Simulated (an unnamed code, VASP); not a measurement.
# La3In in two plane-wave programs

Wanted: the spread between two codes on one cell, functional and k mesh. The cell comes out of the VASP series on this material, whose earlier steps may have relaxed, scaled or displaced it; both programs get it as it stands.

Program: the unnamed code. Level of theory: plane waves, with VASP 6.6.1 beside it; relaxation of cell and atoms at PBEsol, spin-orbit coupling. Results are calculated unless marked as measured.

## 1. The starting structure

It takes space group Pm-3m (No. 221, cubic). The conventional cell has a = 4.960 Å, b = 4.960 Å, c = 4.960 Å, α = 90.00°, β = 90.00°, γ = 90.00°. Nearest to La lie 8 La at 3.51 Å and 4 In at 3.51 Å. Nearest to In lie 12 La at 3.51 Å. Farther neighbours are not listed.

## 2. VASP: relaxation of cell and atoms, PBEsol, spin-orbit coupling

The relaxed volume is the usual yardstick between codes: its relative difference is about their pressure difference at one cell divided by the bulk modulus.

Lines of VASP's logs that name or quote its potential files are left out.

INCAR

```
SYSTEM = La3In
PREC = Accurate
ENCUT = 450
EDIFF = 1E-06
NELM = 100
ISMEAR = 1
SIGMA = 0.15
LREAL = .FALSE.
ALGO = Normal
GGA = PS
LNONCOLLINEAR = .TRUE.
MAGMOM = 0 0 0 0 0 0 0 0 0 0 0 0
NBANDS = 58
GGA_COMPAT = .FALSE.
LASPH = .TRUE.
LSORBIT = .TRUE.
LMAXMIX = 6
LORBIT = 11
LWAVE = .FALSE.
LCHARG = .FALSE.
KPAR = 8
IBRION = 2
NSW = 50
ISIF = 3
EDIFFG = -0.006
```

POSCAR

```
La3In
1.0
    4.9604490444      0.0000000000      0.0000000000
    0.0000000000      4.9604490444      0.0000000000
    0.0000000000      0.0000000000      4.9604490444
La In
3 1
Direct
    0.5000000000      0.5000000000      0.0000000000
    0.5000000000      0.0000000000      0.5000000000
    0.0000000000      0.5000000000      0.5000000000
    0.0000000000      0.0000000000      0.0000000000
```

KPOINTS

```
Automatic mesh
0
Gamma
6 6 6
0 0 0
```

PAW data sets: La and In_d (PBE family, release 64).

Launch:

```console
$ mpirun -np 8 vasp_ncl
```

Numbers of over 12 decimals in the logs are rounded to 6 here.

Output:

```text
[banner, memory and clock lines left out]
running    8 mpi-ranks, on    1 nodes
 distrk:  each k-point on    1 cores,    8 groups
 distr:  one band on    1 cores,    1 groups

 POSCAR found type information on POSCAR LaIn
 POSCAR found :  2 types and       4 ions
|                                                                             |
|           W    W    AA    RRRRR   N    N  II  N    N   GGGG   !!!           |
|           W    W   A  A   R    R  NN   N  II  NN   N  G    G  !!!           |
|           W    W  A    A  R    R  N N  N  II  N N  N  G       !!!           |
|           W WW W  AAAAAA  RRRRR   N  N N  II  N  N N  G  GGG   !            |
|           WW  WW  A    A  R   R   N   NN  II  N   NN  G    G                |
|           W    W  A    A  R    R  N    N  II  N    N   GGGG   !!!           |
|                                                                             |
|     For optimal performance we recommend to set                             |
|       NCORE = 2 up to number-of-cores-per-socket                            |
|     NCORE specifies how many cores store one orbital (NPAR=cpu/NCORE).      |
|     This setting can greatly improve the performance of VASP for DFT.       |
|     The default, NCORE=1 might be grossly inefficient on modern             |
|     multi-core architectures or massively parallel machines. Do your        |
|     Unfortunately you need to use the default for GW and RPA                |
|     calculations (for HF NCORE is supported but not extensively tested      |
|     yet).                                                                   |
|                                                                             |

|                                                                             |
|               ----> ADVICE to this user running VASP <----                  |
|                                                                             |
|     You enforced a specific xc type in the INCAR file but a different       |
|     [... a line on the potential file left out ...]
|     I HOPE YOU KNOW WHAT YOU ARE DOING!                                     |
|                                                                             |

 LDA part: xc-table for (Slater+PW92), standard interpolation
 POSCAR, INCAR and KPOINTS ok, starting setup
 FFT: planning ... GRIDC
 FFT: planning ... GRID_SOFT
 FFT: planning ... GRID
 WAVECAR not read
 entering main loop
       N       E                     dE             d eps       ncg     rms          rms(c)
DAV:   1     0.628991150137E+03    0.62899E+03   -0.14365E+04  2328   0.207E+03
DAV:   2     0.195789393012E+03   -0.43320E+03   -0.41688E+03  2952   0.486E+02
DAV:   3     0.104551465677E+02   -0.18533E+03   -0.18261E+03  3712   0.339E+02
DAV:   4    -0.172745759965E+02   -0.27730E+02   -0.26995E+02  4136   0.149E+02
DAV:   5    -0.206840971635E+02   -0.34095E+01   -0.33052E+01  4480   0.548E+01    0.699E+00
DAV:   6    -0.210577930594E+02   -0.37370E+00   -0.78865E+00  4312   0.249E+01    0.286E+00
DAV:   7    -0.211975737687E+02   -0.13978E+00   -0.19426E+00  4584   0.131E+01    0.118E+00
DAV:   8    -0.212391231701E+02   -0.41549E-01   -0.50349E-01  4632   0.550E+00    0.697E-01
DAV:   9    -0.212523583670E+02   -0.13235E-01   -0.14825E-01  4584   0.313E+00    0.367E-01
DAV:  10    -0.212598930717E+02   -0.75347E-02   -0.67718E-02  4504   0.178E+00    0.200E-01
DAV:  11    -0.212626067564E+02   -0.27137E-02   -0.22829E-02  4504   0.113E+00    0.105E-01
DAV:  12    -0.212640265832E+02   -0.14198E-02   -0.10650E-02  4624   0.614E-01    0.855E-02
DAV:  13    -0.212647521747E+02   -0.72559E-03   -0.61701E-03  4512   0.528E-01    0.208E-02
DAV:  14    -0.212649268313E+02   -0.17466E-03   -0.20389E-03  4576   0.315E-01    0.187E-02
DAV:  15    -0.212649693488E+02   -0.42517E-04   -0.54089E-04  3616   0.191E-01    0.216E-02
DAV:  16    -0.212649997367E+02   -0.30388E-04   -0.25069E-04  3600   0.992E-02    0.570E-03
DAV:  17    -0.212650061089E+02   -0.63722E-05   -0.67256E-05  3040   0.687E-02    0.869E-03
DAV:  18    -0.212650119191E+02   -0.58102E-05   -0.43695E-05  3648   0.390E-02    0.125E-03
DAV:  19    -0.212650130994E+02   -0.11803E-05   -0.10647E-05  2864   0.296E-02    0.377E-04
DAV:  20    -0.212650133781E+02   -0.27868E-06   -0.29843E-06  2232   0.130E-02
   1 F= -.21265013E+02 E0= -.21265322E+02  d E =-.212650E+02  mag=    -0.0000     0.0000     0.0000
 curvature:   0.00 expect dE= 0.000E+00 dE for cont linesearch  0.000E+00
 trial: gam= 0.00000 g(F)=  0.000E+00 g(S)=  0.107E-05 ort = 0.000E+00 (trialstep = 0.100E+01)
 search vector abs. value=  0.107E-05
 reached required accuracy - stopping structural energy minimisation
```

From OUTCAR (step 2):

```text
ion  position               nearest neighbor table
   1  0.500  0.500  0.000-   2 3.51   3 3.51   4 3.51   2 3.51   3 3.51   2 3.51   4 3.51   2 3.51
                             3 3.51   4 3.51   3 3.51   4 3.51
   2  0.500  0.000  0.500-   1 3.51   3 3.51   4 3.51   1 3.51   4 3.51   1 3.51   3 3.51   1 3.51
                             3 3.51   4 3.51   4 3.51   3 3.51
   3  0.000  0.500  0.500-   1 3.51   2 3.51   4 3.51   1 3.51   4 3.51   2 3.51   4 3.51   4 3.51
                             1 3.51   2 3.51   1 3.51   2 3.51
   4  0.000  0.000  0.000-   1 3.51   2 3.51   3 3.51   2 3.51   3 3.51   1 3.51   3 3.51   3 3.51
                             1 3.51   2 3.51   2 3.51   1 3.51

  LATTYP: Found a simple cubic cell.
 ALAT       =     4.9604490444

 Subroutine GETGRP returns: Found 48 space group operations
 (whereof 48 operations were pure point group operations)

The static configuration has the point symmetry O_h .

 Found     20 irreducible k-points:

   k-points           NKPTS =     20   k-points in BZ     NKDIM =     20   number of bands    NBANDS=     58

   dimension x,y,z NGX =    36 NGY =   36 NGZ =   36
   dimension x,y,z NGXF=    72 NGYF=   72 NGZF=   72

   ENCUT  =  450.0 eV  33.07 Ry    5.75 a.u.   8.58  8.58  8.58*2*pi/ulx,y,z

   NELECT =      46.0000    total number of electrons

 k-points in reciprocal lattice and weights: Automatic mesh
   0.00000000  0.00000000  0.00000000       0.005
   0.16666667  0.00000000  0.00000000       0.028
   0.33333333  0.00000000  0.00000000       0.028
   0.50000000  0.00000000  0.00000000       0.014
   0.16666667  0.16666667  0.00000000       0.056
   0.33333333  0.16666667  0.00000000       0.111
   0.50000000  0.16666667  0.00000000       0.056
   0.33333333  0.33333333  0.00000000       0.056
   0.50000000  0.33333333  0.00000000       0.056
[...]
0.50000000  0.50000000  0.33333333       0.028
   0.50000000  0.50000000  0.50000000       0.005

 average (electrostatic) potential at core
       1 -95.1303       2 -95.1303       3 -95.1303       4 -91.5907

 E-fermi :   8.6964

 k-point     1 :       0.0000    0.0000    0.0000
  band No.  band energies     occupation
    ...
     44       7.7560      1.00000
     45       7.7583      1.00000
     46       7.7583      1.00000
     47       7.7583      1.00000
     48       7.7583      1.00000
     49       9.4675     -0.00000
     50       9.4675     -0.00000
     51       9.6725     -0.00000
     52       9.6725     -0.00000
     53       9.6725     -0.00000
    ...

 k-point     2 :       0.1667    0.0000    0.0000
  band No.  band energies     occupation
    ...
     44       7.8367      1.00000
     45       7.8794      1.00000
     46       7.8794      1.00000
     47       8.0246      1.00000
     48       8.0246      1.00000
     49       9.4017     -0.00000
     50       9.4017     -0.00000
     51       9.5278     -0.00000
     52       9.5278     -0.00000
     53       9.5611     -0.00000
    ...

 k-point     3 :       0.3333    0.0000    0.0000
  band No.  band energies     occupation
    ...
     42       7.8887      1.00000
     43       7.9735      1.00000
     44       7.9735      1.00000
     45       8.0256      1.00000
     46       8.0256      1.00000
     47       8.7696      0.13645
     48       8.7696      0.13645
     49       9.6512     -0.00000
     50       9.6512     -0.00000
     51       9.6606     -0.00000
    ...

  Total        0.0054472      0.0054472      0.0054472      0.0000000      0.0000000     -0.0000000
  in kB        0.0715026      0.0715026      0.0715026      0.0000000      0.0000000     -0.0000000
  external PRESSURE =       0.0715026 kB  Pullay stress =       0.0000000 kB

  energy-cutoff  :      450.00
  volume of cell :      122.06
      direct lattice vectors                 reciprocal lattice vectors
     4.960449044  0.000000000  0.000000000     0.201594652  0.000000000  0.000000000
     0.000000000  4.960449044  0.000000000     0.000000000  0.201594652  0.000000000
     0.000000000  0.000000000  4.960449044     0.000000000  0.000000000  0.201594652

 POSITION                                       TOTAL-FORCE (eV/Angst)
 -----------------------------------------------------------------------------------
      2.48022      2.48022      0.00000         0.000000      0.000000      0.000000
      2.48022      0.00000      2.48022         0.000000      0.000000      0.000000
      0.00000      2.48022      2.48022         0.000000      0.000000      0.000000
      0.00000      0.00000      0.00000         0.000000      0.000000      0.000000
 -----------------------------------------------------------------------------------
    total drift:                                0.000000      0.000000      0.000000

  FREE ENERGIE OF THE ION-ELECTRON SYSTEM (eV)
  ---------------------------------------------------
  free  energy   TOTEN  =       -21.2650133781 eV

  energy  without entropy=      -21.2659400876  energy(sigma->0) =      -21.26532228

 reached required accuracy - stopping structural energy minimisation

 Spin-Orbit-Coupling matrix elements
 Ion:    1  E_soc:     -0.5994494
 Ion:    2  E_soc:     -0.5994494
 Ion:    3  E_soc:     -0.5994494
 Ion:    4  E_soc:     -0.0790551

 total charge
# of ion       s       p       d       f       tot
--------------------------------------------------
    1        2.081   5.538   0.966   0.101   8.686
    2        2.081   5.538   0.966   0.101   8.686
    3        2.081   5.538   0.966   0.101   8.686
    4        0.903   0.754   9.820   0.000  11.477
--------------------------------------------------
tot          7.147  17.368  12.718   0.302  37.535

 magnetization (x)
# of ion       s       p       d       f       tot
--------------------------------------------------
    1       -0.000   0.000   0.000   0.000  -0.000
    2       -0.000   0.000  -0.000   0.000  -0.000
    3        0.000  -0.000  -0.000   0.000   0.000
    4        0.000   0.000  -0.000   0.000   0.000
--------------------------------------------------
tot         -0.000   0.000  -0.000   0.000  -0.000

 magnetization (y)
# of ion       s       p       d       f       tot
--------------------------------------------------
    1        0.000   0.000   0.000  -0.000   0.000
    2       -0.000   0.000  -0.000   0.000  -0.000
    3        0.000  -0.000   0.000   0.000   0.000
    4       -0.000  -0.000   0.000   0.000  -0.000
--------------------------------------------------
tot          0.000   0.000   0.000   0.000   0.000

 magnetization (z)
# of ion       s       p       d       f       tot
--------------------------------------------------
    1       -0.000  -0.000   0.000   0.000  -0.000
    2        0.000   0.000   0.000   0.000   0.000
    3       -0.000  -0.000  -0.000   0.000  -0.000
    4       -0.000  -0.000  -0.000   0.000  -0.000
--------------------------------------------------
tot         -0.000  -0.000   0.000   0.000  -0.000

[... 3 further parts left out ...]
```

CONTCAR:

```
La3In
   1.00000000000000
     4.9604490443999998    0.0000000000000000    0.0000000000000000
     0.0000000000000000    4.9604490443999998    0.0000000000000000
     0.0000000000000000    0.0000000000000000    4.9604490443999998
  La              In
     3     1
Direct
     0.5000000000000000    0.5000000000000000    0.0000000000000000
     0.5000000000000000    0.0000000000000000    0.5000000000000000
     0.0000000000000000    0.5000000000000000    0.5000000000000000
     0.0000000000000000    0.0000000000000000    0.0000000000000000
```

(Continued in part 2 of 2.)

[Lines on the potential files, build, host, timing and source positions are cut from VASP's logs without a mark.]

[Logs are printed without paths, hosts, clocks, repeated set-up lines and the standing remarks that a program may print on its own settings, such as how far it seeks lower states.]

[Hosts, paths, dates, database ids (printed as entryN), source tags and the programs' standing remarks are cut or masked in the printed files.]
